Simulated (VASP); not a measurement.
# TaRu (P4/mmm) in VASP: further runs

TaRu is run at these levels: PBEsol; tasks: single point.

Program: VASP 6.6.1. These are calculated values, not measurements. Logs are shortened: lines on timing, memory, paths and dates and some standing lists are left out, and cuts for length are marked.

## (1) The cell of the first run

Symmetry: P4/mmm, No. 123, tetragonal system. Conventional cell: a = 2.930 Å, b = 2.930 Å, c = 3.282 Å, α = 90.00°, β = 90.00°, γ = 90.00°. Ta (site symmetry 4/mmm) has 8 Ru at 2.64 Å and 6 Ta at 2.93 to 3.28 Å within 3.5 Å. Ru (site symmetry 4/mmm) has 8 Ta at 2.64 Å and 6 Ru at 2.93 to 3.28 Å within 3.5 Å.

## (2) Single point, PBEsol, collinear spin, ferromagnetic start (14.09 Å³/atom)

INCAR reads:

```
SYSTEM = TaRu
PREC = Accurate
ENCUT = 520
EDIFF = 1E-6
ISMEAR = 0
SIGMA = 0.15
LREAL = .FALSE.
LASPH = .TRUE.
NELM = 150
ALGO = Normal
ISIF = 2
LWAVE = .FALSE.
LCHARG = .TRUE.
ISPIN = 2
MAGMOM = 0 1.5
LORBIT = 11
NUPDOWN = 1.5
LMAXMIX = 4
GGA = PS
LELF = .TRUE.
LVHAR = .TRUE.
NBANDS = 24
```

KPOINTS reads:

```
Automatic mesh
0
G
  16 16 14
  0 0 0
```

POSCAR reads:

```
TaRu
1.0
    2.9298552114      0.0000000000      0.0000000000
    0.0000000000      2.9298552114      0.0000000000
    0.0000000000      0.0000000000      3.2823661185
Ta Ru
1 1
Direct
    0.5000000000      0.5000000000      0.5000000000
    0.0000000000      0.0000000000      0.0000000000
```

Potentials or basis: VASP PAW PBE potentials, release 64 (Ta_pv, Ru_pv).

Command:

```
$ cat potpaw_PBE.64/Ta_pv/POTCAR potpaw_PBE.64/Ru_pv/POTCAR > POTCAR
$ mpirun -np 1 vasp_std > vasp.out
```

OUTCAR:

```text
SYSTEM = TaRu
   PREC = Accurate
   ENCUT = 520
   EDIFF = 1E-6
   ISMEAR = 0
   LREAL = .FALSE.
   LASPH = .TRUE.
   NELM = 150
   ISIF = 2
   ISPIN = 2
   LORBIT = 11
   NUPDOWN = 1.5
   GGA = PS

 ion  position               nearest neighbor table
   1  0.500  0.500  0.500-   2 2.64   2 2.64   2 2.64   2 2.64   2 2.64   2 2.64   2 2.64   2 2.64

   2  0.000  0.000  0.000-   1 2.64   1 2.64   1 2.64   1 2.64   1 2.64   1 2.64   1 2.64   1 2.64

  LATTYP: Found a simple tetragonal cell.
 ALAT       =     2.9298552114
 C/A-ratio  =     1.1203168354

  Lattice vectors:

 A1 = (   2.9298552114,   0.0000000000,   0.0000000000)
 A2 = (   0.0000000000,   2.9298552114,   0.0000000000)
 A3 = (   0.0000000000,   0.0000000000,   3.2823661185)

Analysis of symmetry for initial positions (statically):
=====================================================================
 Subroutine PRICEL returns:
 Original cell was already a primitive cell.

 Routine SETGRP: Setting up the symmetry group for a
 simple tetragonal supercell.

 Subroutine GETGRP returns: Found 16 space group operations
 (whereof 16 operations were pure point group operations)
 out of a pool of 16 trial point group operations.

The static configuration has the point symmetry D_4h.

Analysis of symmetry for dynamics (positions and initial velocities):
=====================================================================
 Subroutine PRICEL returns:
 Original cell was already a primitive cell.

 Routine SETGRP: Setting up the symmetry group for a
 simple tetragonal supercell.

 Subroutine GETGRP returns: Found 16 space group operations
 (whereof 16 operations were pure point group operations)
 out of a pool of 16 trial point group operations.

The dynamic configuration has the point symmetry D_4h.

Analysis of structural, dynamic, and magnetic symmetry:
=====================================================================
 Subroutine PRICEL returns:
 Original cell was already a primitive cell.

 Routine SETGRP: Setting up the symmetry group for a
 simple tetragonal supercell.

 Subroutine GETGRP returns: Found 16 space group operations
 (whereof 16 operations were pure point group operations)
 out of a pool of 16 trial point group operations.

The overall configuration has the point symmetry D_4h.

 Subroutine INISYM returns: Found 16 space group operations
 (whereof 16 operations are pure point group operations),
 and found     1 'primitive' translations

----------------------------------------------------------------------------------------

                                     Primitive cell

  volume of cell :      28.1760

  direct lattice vectors                    reciprocal lattice vectors
     2.929855211  0.000000000  0.000000000     0.341313795  0.000000000  0.000000000
     0.000000000  2.929855211  0.000000000     0.000000000  0.341313795  0.000000000
     0.000000000  0.000000000  3.282366119     0.000000000  0.000000000  0.304658275

  length of vectors
     2.929855211  2.929855211  3.282366119     0.341313795  0.341313795  0.304658275

  position of ions in fractional coordinates (direct lattice)
     0.500000000  0.500000000  0.500000000
     0.000000000  0.000000000  0.000000000

  ion indices of the primitive-cell ions
   primitive index   ion index
                 1           1
                 2           2

----------------------------------------------------------------------------------------

 KPOINTS: Automatic mesh

Automatic generation of k-mesh.
 Grid dimensions read from file:
 generate k-points for:   16   16   14

 Generating k-lattice:

  Cartesian coordinates                     Fractional coordinates (reciprocal lattice)
     0.021332112  0.000000000  0.000000000     0.062500000  0.000000000  0.000000000
     0.000000000  0.021332112  0.000000000     0.000000000  0.062500000  0.000000000
     0.000000000  0.000000000  0.021761305     0.000000000  0.000000000  0.071428571

  Length of vectors
     0.021332112  0.021332112  0.021761305

  Shift w.r.t. Gamma in fractional coordinates (k-lattice)
     0.000000000  0.000000000  0.000000000

 Subroutine IBZKPT returns following result:
 ===========================================

 Found    360 irreducible k-points:

 Following reciprocal coordinates:
            Coordinates               Weight
  0.000000  0.000000  0.000000      1.000000
  0.062500  0.000000  0.000000      4.000000
  0.125000  0.000000  0.000000      4.000000
  0.187500  0.000000  0.000000      4.000000
  0.250000  0.000000  0.000000      4.000000
  0.312500  0.000000  0.000000      4.000000
[... 16 lines left out ...]
  0.437500  0.125000  0.000000      8.000000
  0.500000  0.125000  0.000000      4.000000
 [... further k-points ...]
   k-points           NKPTS =    360   k-points in BZ     NKDIM =    360   number of bands    NBANDS=     24
   number of dos      NEDOS =    301   number of ions     NIONS =      2
   total plane-waves  NPLWV =  13824
   dimension x,y,z NGX =    24 NGY =   24 NGZ =   24
   dimension x,y,z NGXF=    48 NGYF=   48 NGZF=   48
   ions per type =               1   1
   NGX,Y,Z   is equivalent  to a cutoff of  13.62, 13.62, 12.16 a.u.
   NGXF,Y,Z  is equivalent  to a cutoff of  27.24, 27.24, 24.31 a.u.
 SYSTEM =  TaRu
   PREC   = accura    normal or accurate (medium, high low for compatibility)
   ISTART =      0    job   : 0-new  1-cont  2-samecut
   ICHARG =      2    charge: 1-file 2-atom 10-const
   ISPIN  =      2    spin polarized calculation?
   LNONCOLLINEAR =      F non collinear calculations
   LSORBIT =      F    spin-orbit coupling
   LASPH  =      T    aspherical Exc in radial PAW
   ENCUT  =  520.0 eV  38.22 Ry    6.18 a.u.   5.45  5.45  6.10*2*pi/ulx,y,z
   NELM   =    150;   NELMIN=  2; NELMDL= -5     # of ELM steps
   EDIFF  = 0.1E-05   stopping-criterion for ELM
   LREAL  =      F    real-space projection
   EDIFFG = 0.1E-04   stopping-criterion for IOM
   NSW    =      0    number of steps for IOM
   IBRION =     -1    ionic relax: 0-MD 1-quasi-New 2-CG
   NFREE  =      0    steps in history (QN), initial steepest desc. (CG)
   ISIF   =      2    stress and relaxation
   ISYM   =      2    0-nonsym 1-usesym 2-fastsym
   POTIM  = 0.5000    time-step for ionic-motion
   TEBEG  =    0.0;   TEEND  =   0.0 temperature during run
   PSTRESS=    0.0 pullay stress
   NELECT =      25.0000    total number of electrons
   NUPDOWN=       1.5000    fix difference up-down
   EMIN   =  10.00;   EMAX   =-10.00  energy-range for DOS
   EFERMI =   0.00;   METHOD = LEGACY
   ISMEAR =     0;   SIGMA  =   0.15  broadening in eV -4-tet -1-fermi 0-gaus
   EFERMI_NEDOS =   21; number of points for ismear=-14 and -15
   IALGO  =     38    algorithm
   IMIX   =      4    mixing-type and parameters
     AMIX     =   0.40;   BMIX     =  1.00
     AMIX_MAG =   1.60;   BMIX_MAG =  1.00
  volume/ion in A,a.u.               =      14.09        95.07
  Fermi-wavevector in a.u.,A,eV,Ry     =   1.573120  2.972765 33.670406  2.474705
  Thomas-Fermi vector in A             =   2.674452
   LORBIT       =     11    0 simple, 1 ext, 2 COOP (PROOUT), +10 PAW based schemes
   GGA     = PS    functional components
   LHFCALC =     F    Hartree Fock is set to
   AEXX    =    0.0000 exact exchange contribution
   IVDW    =     0    specifies the selected vdW correction
   LEPSILON=     F    determine dielectric tensor
   LRPA    =     F    only Hartree local field effects (RPA)
 spin polarized calculation
 Gauss-broadening in eV      SIGMA  =   0.15
  energy-cutoff  :      520.00
  volume of cell :       28.18
 maximum number of plane-waves:       778
 NGX is ok and might be reduce to    24
   NGX = 11   NGY = 11   NGZ = 13

 number of electron      25.0000009 magnetization       1.5000001

 Free energy of the ion-electron system (eV)
  ---------------------------------------------------
  ext. energy  EPLUGINS =         0.00000000
  ---------------------------------------------------
  free energy    TOTEN  =       -22.49174290 eV

  energy without entropy =      -22.47435501  energy(sigma->0) =      -22.48304896

 E-fermi :   9.4691     XC(G=0): -14.0389

 val. band max:       11.2468636287   @ k =   0.5000   0.0000   0.5000
 cond. band min:       9.4699319120   @ k =   0.1250   0.0000   0.3571
 fundamental gap:     -1.7769317167
 Fermi energy:        11.2492080501

 spin component 1

 k-point     1 :       0.0000    0.0000    0.0000
  band No.  band energies     occupation
      1     -32.6845      1.00000
      2     -32.5207      1.00000
      3     -32.5207      1.00000
      4     -23.8872      1.00000
      5     -23.6506      1.00000
      6     -23.6506      1.00000
[... 16 lines left out ...]
     23      24.9890      0.00000
     24      27.2560      0.00000
[... 598 lines left out ...]
      2     -32.6271      1.00000
      3     -32.5262      1.00000
      4     -24.3712      1.00000
      5     -23.8844      1.00000
      6     -23.7196      1.00000
[... 16 lines left out ...]
     23      27.3262      0.00000
     24      28.5904      0.00000

 [... further k-points ...]

 spin component 2

 k-point     1 :       0.0000    0.0000    0.0000
  band No.  band energies     occupation
      1     -32.1474      1.00000
      2     -32.0359      1.00000
      3     -32.0359      1.00000
      4     -23.5923      1.00000
      5     -23.3234      1.00000
      6     -23.3234      1.00000
[... 16 lines left out ...]
     23      25.4454      0.00000
     24      27.6570      0.00000
[... 598 lines left out ...]
      2     -32.0886      1.00000
      3     -32.0411      1.00000
      4     -24.0242      1.00000
      5     -23.5916      1.00000
      6     -23.3903      1.00000
[... 16 lines left out ...]
     23      27.8511      0.00000
     24      29.0168      0.00000

 [... further k-points ...]

------------------------ aborting loop because EDIFF is reached ----------------------------------------

  FORCE on cell =-STRESS in cart. coord.  units (eV):
  Direction    XX          YY          ZZ          XY          YZ          ZX
  --------------------------------------------------------------------------------------
  -------------------------------------------------------------------------------------
  Total        6.0317578      6.0317578      6.7542354      0.0000000      0.0000000     -0.0000000
  in kB      342.9850068    342.9850068    384.0673931      0.0000000      0.0000000     -0.0000000
  external PRESSURE =     356.6791356 kB  Pullay stress =       0.0000000 kB

 VOLUME and BASIS-vectors are now :
 -----------------------------------------------------------------------------
  energy-cutoff  :      520.00
  volume of cell :       28.18
      direct lattice vectors                 reciprocal lattice vectors
     2.929855211  0.000000000  0.000000000     0.341313795  0.000000000  0.000000000
     0.000000000  2.929855211  0.000000000     0.000000000  0.341313795  0.000000000
     0.000000000  0.000000000  3.282366119     0.000000000  0.000000000  0.304658275

 POSITION                                       TOTAL-FORCE (eV/Angst)
 -----------------------------------------------------------------------------------
      1.46493      1.46493      1.64118         0.000000      0.000000      0.000000
      0.00000      0.00000      0.00000         0.000000      0.000000      0.000000
 -----------------------------------------------------------------------------------
    total drift:                                0.000000      0.000000     -0.000000

  FREE ENERGIE OF THE ION-ELECTRON SYSTEM (eV)
  ---------------------------------------------------
  free  energy   TOTEN  =       -22.4917429038 eV

  energy  without entropy=      -22.4743550074  energy(sigma->0) =      -22.48304896

 total charge

# of ion       s       p       d       tot
------------------------------------------
    1        0.410   6.248   2.471   9.129
    2        0.442   6.331   6.200  12.974
--------------------------------------------------
tot          0.852  12.579   8.672  22.103

 magnetization (x)

# of ion       s       p       d       tot
------------------------------------------
    1        0.012   0.037   0.494   0.544
    2        0.022   0.063   0.614   0.699
--------------------------------------------------
tot          0.035   0.100   1.108   1.243
```

It took 7.9 min on 1 thread of Intel Xeon 8259CL, shared host; peak memory 0.44 GiB.

What came out:

```yaml
Free_energy: -22.4917 eV
Pressure: 35.7 GPa
Net_moment: 1.50 μB per cell
Site_moments: Ta +0.54; Ru +0.70 μB
Valence_electrons_inside_the_program's_atomic_spheres: Ta 9.13; Ru 12.97
```

Stress tensor (GPa, compression positive):
```
34.30  0.00  0.00
 0.00 34.30  0.00
 0.00  0.00 38.41
```

Caveat: the cell stands under pressure; the PAW data sets were made with another functional, which shifts forces and pressure a little; spin-orbit coupling is left out, which moves the levels of the heavy elements; the total moment is fixed, so each spin has its own Fermi level and the state may be an excited one.

## (3) Single point, PBEsol, collinear spin, ferromagnetic start (13.39 Å³/atom)

This run uses another cell than the first one, of 13.39 Å³/atom.

INCAR reads:

```
ALGO = Normal
EDIFF = 1E-6
ENCUT = 520
GGA = PS
ISIF = 2
ISMEAR = 0
ISPIN = 2
LASPH = True
LCHARG = False
LMAXMIX = 4
LORBIT = 11
LREAL = False
LWAVE = False
MAGMOM = 0 1.05
NBANDS = 24
NELM = 150
NUPDOWN = 1.05
PREC = Accurate
SIGMA = 0.15
```

KPOINTS reads:

```
k-points
0
Gamma
  16 16 14
```

POSCAR reads:

```
TaRu
1.0
    2.8807894949      0.0000000000      0.0000000000
    0.0000000000      2.8807894949      0.0000000000
    0.0000000000      0.0000000000      3.2273969703
Ta Ru
1 1
Direct
    0.5000000000      0.5000000000      0.5000000000
    0.0000000000      0.0000000000      0.0000000000
```

Potentials or basis: VASP PAW PBE potentials, release 64 (Ta_pv, Ru_pv).

Command:

```
$ cat potpaw_PBE.64/Ta_pv/POTCAR potpaw_PBE.64/Ru_pv/POTCAR > POTCAR
$ mpirun -np 1 vasp_std > vasp.out
```

Wall time 2.6 min (1 thread of Intel Xeon 8259CL, shared host); peak memory 0.43 GiB.

The run converged. Its results:

```yaml
Free_energy: -22.4271 eV
Pressure: 56.4 GPa
Net_moment: 1.05 μB per cell
Site_moments: Ta +0.41; Ru +0.47 μB
Valence_electrons_inside_the_program's_atomic_spheres: Ta 9.25; Ru 13.10
```

Stress tensor (GPa, compression positive):
```
56.29  0.00  0.00
 0.00 56.29  0.00
 0.00  0.00 56.67
```

Caveat: the cell stands under pressure; the PAW data sets were made with another functional, which shifts forces and pressure a little; spin-orbit coupling is left out, which moves the levels of the heavy elements; the total moment is fixed, so each spin has its own Fermi level and the state may be an excited one.
